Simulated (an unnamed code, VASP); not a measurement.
**Cross-check of AlCr4B between VASP and the unnamed code**

Aim: how closely do two programs agree when they are given the same cell, functional and k mesh? The cell is taken from a series of runs on this material, whose earlier steps may have relaxed, scaled, displaced or heated it; both programs get it as it stands.

Method: plane waves, with VASP 6.6.1 beside it; PBE, in the unnamed code.

The structure was built from a prototype and need not be the compound's stable phase.

### 1. The starting structure

It takes space group I422 (No. 97, tetragonal). The conventional cell has a = 5.423 Å, b = 5.423 Å, c = 4.515 Å, α = 90.00°, β = 90.00°, γ = 90.00°. Nearest to Cr lie 2 Al at 2.31 Å and 2 B at 2.31 Å and 3 Cr at 2.56 to 2.59 Å. Al has 2 B at 2.26 Å and 8 Cr at 2.31 Å nearest. Nearest to B lie 2 Al at 2.26 Å and 8 Cr at 2.31 Å. As first built, before any earlier steps moved the atoms or strained the cell (in the runner's words): half of the B replaced by Al in the I4/mcm structure of Cr2B. Farther neighbours are not listed.

Structure file:

```xyz
6
Lattice="-2.7117 2.7117 2.2573 2.7117 -2.7117 2.2573 2.7117 2.7117 -2.2573" Properties=species:S:1:pos:R:3 pbc="T T T"
Cr    0.9057    1.8060    2.2573
Cr    1.8060   -0.9057    2.2573
Cr    1.8060    0.9057    0.0000
Cr    0.9057    3.6175    0.0000
Al    0.0000    0.0000    3.3859
B     0.0000    0.0000    1.1286
```

### 2. VASP: relaxation of cell and atoms, PBE

The relaxed volume is the usual yardstick between codes: in a stiff, nearly cubic crystal its relative difference is about their pressure difference at one cell divided by the bulk modulus.

Lines of VASP's logs that name or quote its potential files are left out.

The input, INCAR:

```
SYSTEM = AlCr4B
PREC = Accurate
ENCUT = 500
EDIFF = 1E-07
NELM = 200
ISMEAR = -1
SIGMA = 0.05
LREAL = .FALSE.
ALGO = Normal
GGA = PE
NBANDS = 36
ISPIN = 2
MAGMOM = -0 -0 -0 -0 0 0
LASPH = .TRUE.
LMAXMIX = 4
LORBIT = 11
LWAVE = .FALSE.
LCHARG = .FALSE.
ISIF = 3
IBRION = 2
NSW = 80
EDIFFG = -0.005
GGA_COMPAT = .FALSE.
NELMIN = 4
KPAR = 2
```

The input, POSCAR:

```
AlCr4B
1.0
   -2.7117410000      2.7117410000      2.2572560000
    2.7117410000     -2.7117410000      2.2572560000
    2.7117410000      2.7117410000     -2.2572560000
Cr Al B
4 1 1
Direct
    0.8329999067      0.6669999089      0.4999998156
    0.3330000911      0.8329999067      0.1659999978
    0.1669999089      0.3329999067      0.4999998156
    0.6669999089      0.1669999089      0.8339998178
    0.7500000000      0.7500000000      0.0000000000
    0.2500000000      0.2500000000      0.0000000000
```

The input, KPOINTS:

```
Automatic mesh
0
Gamma
7 7 7
0 0 0
```

The projector-augmented-wave data sets are Cr_pv, Al and B (PBE family, release 64).

Run with:

```sh
$ mpirun -np 2 vasp_std
```

Numbers of over 12 decimals in the logs are rounded to 6 here.

The log of the run:

```text
[banner, memory and clock lines left out]
running    2 mpi-ranks, on    1 nodes
 distrk:  each k-point on    1 cores,    2 groups
 distr:  one band on    1 cores,    1 groups

 POSCAR found type information on POSCAR CrAlB
 POSCAR found :  3 types and       6 ions
 LDA part: xc-table for (Slater+PW92), standard interpolation
 POSCAR, INCAR and KPOINTS ok, starting setup
 FFT: planning ... GRIDC
 FFT: planning ... GRID_SOFT
 FFT: planning ... GRID
 WAVECAR not read
 entering main loop
       N       E                     dE             d eps       ncg     rms          rms(c)
DAV:   1     0.641736895941E+03    0.64174E+03   -0.29473E+04  5776   0.171E+03
DAV:   2    -0.167940564930E+02   -0.65853E+03   -0.64115E+03  5760   0.525E+02
DAV:   3    -0.583242613903E+02   -0.41530E+02   -0.40028E+02  7264   0.140E+02
DAV:   4    -0.595822639113E+02   -0.12580E+01   -0.12490E+01  6936   0.230E+01
DAV:   5    -0.596101628752E+02   -0.27899E-01   -0.27886E-01  7408   0.349E+00    0.310E+01
DAV:   6    -0.498647535052E+02    0.97454E+01   -0.14458E+02  7084   0.802E+01    0.118E+01
DAV:   7    -0.477294168020E+02    0.21353E+01   -0.17273E+01  6452   0.301E+01    0.301E+00
DAV:   8    -0.476918620277E+02    0.37555E-01   -0.52053E-01  6712   0.380E+00    0.196E+00
DAV:   9    -0.476611832223E+02    0.30679E-01   -0.85657E-02  7292   0.156E+00    0.848E-01
DAV:  10    -0.476560896525E+02    0.50936E-02   -0.10115E-02  7032   0.828E-01    0.130E-01
DAV:  11    -0.476561121744E+02   -0.22522E-04   -0.10074E-03  7256   0.169E-01    0.617E-02
DAV:  12    -0.476561020801E+02    0.10094E-04   -0.12093E-04  7408   0.612E-02    0.421E-02
DAV:  13    -0.476560935422E+02    0.85379E-05   -0.14877E-05  7148   0.197E-02    0.102E-02
DAV:  14    -0.476560953177E+02   -0.17755E-05   -0.77131E-06  7120   0.168E-02    0.542E-03
DAV:  15    -0.476560952626E+02    0.55065E-07   -0.12490E-06  6560   0.712E-03    0.265E-03
DAV:  16    -0.476560951440E+02    0.11860E-06   -0.72536E-08  3080   0.200E-03    0.105E-03
DAV:  17    -0.476560952585E+02   -0.11448E-06   -0.30348E-08  3008   0.140E-03    0.314E-04
DAV:  18    -0.476560953029E+02   -0.44454E-07   -0.10179E-08  3000   0.482E-04
   1 F= -.47656095E+02 E0= -.47629446E+02  d E =-.476561E+02  mag=    -0.0000
[... from here on, the cycles between the ionic steps are left out ...]
   2 F= -.47815948E+02 E0= -.47791202E+02  d E =-.159853E+00  mag=    -0.0000
   3 F= -.47838856E+02 E0= -.47814542E+02  d E =-.182761E+00  mag=    -0.0000
   4 F= -.47874208E+02 E0= -.47851196E+02  d E =-.353521E-01  mag=    -0.0000
   5 F= -.47894178E+02 E0= -.47871125E+02  d E =-.553217E-01  mag=    -0.0000
   6 F= -.47911246E+02 E0= -.47887230E+02  d E =-.170681E-01  mag=     0.0000
   7 F= -.47911894E+02 E0= -.47887532E+02  d E =-.177156E-01  mag=    -0.0000
   8 F= -.47911771E+02 E0= -.47887307E+02  d E =0.122768E-03  mag=    -0.0000
   9 F= -.47912140E+02 E0= -.47887732E+02  d E =-.246089E-03  mag=    -0.0000
  10 F= -.47912168E+02 E0= -.47887756E+02  d E =-.286339E-04  mag=     0.0000
 trial-energy change:   -0.000029  1 .order   -0.000029   -0.000044   -0.000014
 step:   1.4768(harm=  1.4094)  dis= 0.00051  next Energy=   -47.912172 (dE=-0.325E-04)
 bond charge predicted
       N       E                     dE             d eps       ncg     rms          rms(c)
DAV:   1    -0.479121571872E+02    0.11259E-04   -0.26335E-03  7616   0.883E-01    0.421E-02
DAV:   2    -0.479121777010E+02   -0.20514E-04   -0.46679E-04  5760   0.191E-01    0.199E-02
DAV:   3    -0.479121722649E+02    0.54361E-05   -0.26893E-05  7920   0.360E-02    0.452E-03
DAV:   4    -0.479121721208E+02    0.14415E-06   -0.27119E-06  6648   0.140E-02    0.327E-03
DAV:   5    -0.479121720454E+02    0.75398E-07   -0.27969E-07  4536   0.401E-03
  11 F= -.47912172E+02 E0= -.47887756E+02  d E =-.322470E-04  mag=    -0.0000
 curvature:  -0.71 expect dE=-0.574E-05 dE for cont linesearch -0.440E-08
 trial: gam= 0.17972 g(F)=  0.440E-05 g(S)=  0.363E-05 ort = 0.543E-06 (trialstep = 0.106E+01)
 search vector abs. value=  0.977E-05
 reached required accuracy - stopping structural energy minimisation
```

Hardware: 2 MPI ranks of Intel Xeon 6975P-C (Granite Rapids), shared host.

From OUTCAR (step 2):

```text
ion  position               nearest neighbor table
   1  0.833  0.667  0.500-   5 2.31   6 2.31   6 2.31   5 2.31   3 2.56   3 2.59   3 2.59   2 2.86
                             4 2.86   4 2.86   2 2.86   4 2.89   4 2.89   2 2.89   2 2.89
   2  0.333  0.833  0.166-   5 2.31   6 2.31   6 2.31   5 2.31   4 2.56   4 2.59   4 2.59   1 2.86
                             3 2.86   3 2.86   1 2.86   3 2.89   3 2.89   1 2.89   1 2.89
   3  0.167  0.333  0.500-   6 2.31   5 2.31   5 2.31   6 2.31   1 2.56   1 2.59   1 2.59   4 2.86
                             4 2.86   2 2.86   2 2.86   2 2.89   2 2.89   4 2.89   4 2.89
   4  0.667  0.167  0.834-   6 2.31   5 2.31   5 2.31   6 2.31   2 2.56   2 2.59   2 2.59   1 2.86
                             3 2.86   1 2.86   3 2.86   3 2.89   1 2.89   1 2.89   3 2.89
   5  0.750  0.750  0.000-   6 2.26   6 2.26   1 2.31   3 2.31   2 2.31   4 2.31   4 2.31   2 2.31
                             3 2.31   1 2.31
   6  0.250  0.250  0.000-   5 2.26   5 2.26   3 2.31   1 2.31   2 2.31   4 2.31   4 2.31   2 2.31
                             1 2.31   3 2.31

  LATTYP: Found a body centered tetragonal cell.
 ALAT       =     5.4234820000
 C/A-ratio  =     0.8324010294

 Subroutine GETGRP returns: Found  8 space group operations
 (whereof  4 operations were pure point group operations)

The static configuration has the point symmetry     .
 The point group associated with its full space group is D_4 .

 Found     40 irreducible k-points:

   k-points           NKPTS =     40   k-points in BZ     NKDIM =     40   number of bands    NBANDS=     36

   dimension x,y,z NGX =    32 NGY =   32 NGZ =   32
   dimension x,y,z NGXF=    64 NGYF=   64 NGZF=   64

   ENCUT  =  500.0 eV  36.75 Ry    6.06 a.u.   8.11  8.11  8.11*2*pi/ulx,y,z

   NELECT =      54.0000    total number of electrons

 k-points in reciprocal lattice and weights: Automatic mesh
   0.00000000  0.00000000  0.00000000       0.003
   0.14285714  0.00000000  0.00000000       0.023
   0.28571429  0.00000000 -0.00000000       0.023
   0.42857143  0.00000000 -0.00000000       0.023
   0.14285714  0.14285714  0.00000000       0.023
   0.28571429  0.14285714 -0.00000000       0.047
   0.42857143  0.14285714  0.00000000       0.047
  -0.42857143  0.14285714  0.00000000       0.047
  -0.28571429  0.14285714  0.00000000       0.047
[...]
-0.42857143  0.42857143  0.42857143       0.012
  -0.42857143 -0.42857143  0.42857143       0.006

 average (electrostatic) potential at core
       1 -66.6361       2 -66.6361       3 -66.6361       4 -66.6361       5 -68.7684
       6 -22.4157

 E-fermi :   9.9689

 spin component 1
 k-point     1 :       0.0000    0.0000    0.0000
  band No.  band energies     occupation
    ...
     22       8.0009      1.00000
     23       8.0009      1.00000
     24       8.0582      1.00000
     25       9.5749      0.99962
     26       9.5849      0.99954
     27      10.1355      0.03445
     28      10.1355      0.03445
     29      10.3537      0.00045
     30      10.8574      0.00000
     31      10.8574      0.00000
    ...

 k-point     2 :       0.1429    0.0000    0.0000
  band No.  band energies     occupation
    ...
     22       7.8299      1.00000
     23       8.2236      1.00000
     24       8.3259      1.00000
     25       9.5154      0.99988
     26       9.5617      0.99971
     27      10.0258      0.24279
     28      10.1765      0.01548
     29      10.2621      0.00283
     30      10.8359      0.00000
     31      10.9320      0.00000
    ...

 k-point     3 :       0.2857    0.0000   -0.0000
  band No.  band energies     occupation
    ...
     23       8.2401      1.00000
     24       8.7660      1.00000
     25       9.2375      1.00000
     26       9.4333      0.99998
     27       9.5224      0.99987
     28      10.4093      0.00015
     29      10.5541      0.00001
     30      10.7528      0.00000
     31      10.9798      0.00000
     32      11.0977      0.00000
    ...

 k-point     4 :       0.4286    0.0000   -0.0000
  band No.  band energies     occupation
    ...
     23       8.5260      1.00000
     24       8.8527      1.00000
     25       9.0224      1.00000
     26       9.2358      1.00000
     27       9.6562      0.99808
     28      10.3174      0.00094
     29      10.6664      0.00000
     30      10.8115      0.00000
     31      11.0665      0.00000
     32      11.1975      0.00000
    ...

 k-point     5 :       0.1429    0.1429    0.0000
  band No.  band energies     occupation
    ...
     23       8.3063      1.00000
     24       8.5793      1.00000
     25       9.2442      1.00000
     26       9.5398      0.99981
     27       9.7107      0.99431
     28      10.3849      0.00024
     29      10.5581      0.00001
     30      10.6241      0.00000
     31      10.8635      0.00000
     32      11.0256      0.00000
    ...

 k-point     6 :       0.2857    0.1429   -0.0000
  band No.  band energies     occupation
    ...
     23       8.4468      1.00000
     24       8.7025      1.00000
     25       8.8710      1.00000
     26       9.5675      0.99967
     27       9.6258      0.99895
     28      10.2851      0.00179
     29      10.5805      0.00000
     30      10.7645      0.00000
     31      10.9697      0.00000
     32      11.1476      0.00000
    ...

  Total        0.0005669      0.0005669      0.0212381      0.0000000      0.0000000      0.0000000
  in kB        0.0136694      0.0136694      0.5121410      0.0000000      0.0000000      0.0000000
  external PRESSURE =       0.1798266 kB  Pullay stress =       0.0000000 kB

  energy-cutoff  :      500.00
  volume of cell :       66.44
      direct lattice vectors                 reciprocal lattice vectors
    -2.728548064  2.728548064  2.231069050     0.000000000  0.183247642  0.224107811
     2.728548064 -2.728548064  2.231069050     0.183247642  0.000000000  0.224107811
     2.728548064  2.728548064 -2.231069050     0.183247642  0.183247642  0.000000000

 POSITION                                       TOTAL-FORCE (eV/Angst)
 -----------------------------------------------------------------------------------
      0.82273      1.90582      2.23107        -0.003376      0.003376      0.000000
      1.90582     -0.82273      2.23107         0.003376      0.003376      0.000000
      1.90582      0.82273      0.00000         0.003376     -0.003376     -0.000000
      0.82273      3.55128      0.00000        -0.003376     -0.003376     -0.000000
      0.00000      0.00000      3.34660        -0.000000     -0.000000     -0.000000
      0.00000      0.00000      1.11553        -0.000000     -0.000000     -0.000000
 -----------------------------------------------------------------------------------
    total drift:                                0.001436      0.000666     -0.000001

  FREE ENERGIE OF THE ION-ELECTRON SYSTEM (eV)
  ---------------------------------------------------
  free  energy   TOTEN  =       -47.9121720454 eV

  energy  without entropy=      -47.8633406797  energy(sigma->0) =      -47.88775636

 reached required accuracy - stopping structural energy minimisation

 total charge
# of ion       s       p       d       tot
------------------------------------------
    1        0.376   6.372   4.207  10.955
    2        0.376   6.372   4.207  10.955
    3        0.376   6.372   4.207  10.955
    4        0.376   6.372   4.207  10.955
    5        0.476   0.571   0.000   1.047
    6        0.672   1.097   0.000   1.769
--------------------------------------------------
tot          2.651  27.157  16.827  46.635

 magnetization (x)
# of ion       s       p       d       tot
------------------------------------------
    1       -0.000  -0.000   0.000   0.000
    2       -0.000  -0.000   0.000   0.000
    3       -0.000  -0.000   0.000   0.000
    4       -0.000  -0.000   0.000   0.000
    5       -0.000  -0.000   0.000  -0.000
    6       -0.000  -0.000   0.000  -0.000
--------------------------------------------------
tot         -0.000  -0.000   0.000   0.000

[... 1 further part left out ...]
```

CONTCAR:

```
AlCr4B
   1.00000000000000
    -2.7285480643551820    2.7285480643551820    2.2310690495019463
     2.7285480643551820   -2.7285480643551820    2.2310690495019463
     2.7285480643551820    2.7285480643551820   -2.2310690495019463
  Cr              Al              B
     4     1     1
Direct
     0.8492367274338863    0.6507630881661197    0.4999998155999990
     0.3492369118338801    0.8492367274338863    0.1984736392677665
     0.1507630881661198    0.3492367274338862    0.4999998155999990
     0.6507630881661197    0.1507630881661198    0.8015261763322327
     0.7500000000000000    0.7500000000000000    0.0000000000000000
     0.2500000000000000    0.2500000000000000    0.0000000000000000
```

This run allows spin, but its moments start at zero, where symmetry between the spins tends to hold them, although Cr can carry a moment. The run keeps the 8 symmetry operations of its start, so it cannot find a distortion of lower symmetry.

(Part 1 of 2 ends here.)

[Lines on the potential files, build, host, timing and source positions are cut from VASP's logs without a mark.]

[Logs are printed without paths, hosts, clocks, repeated set-up lines and the standing remarks that a program may print on its own settings, such as how far it seeks lower states.]

[Hosts, paths, dates, database ids (printed as entryN), source tags and the programs' standing remarks are cut or masked in the printed files.]

[VASP runs that did not converge can be left out without a line of their own.]
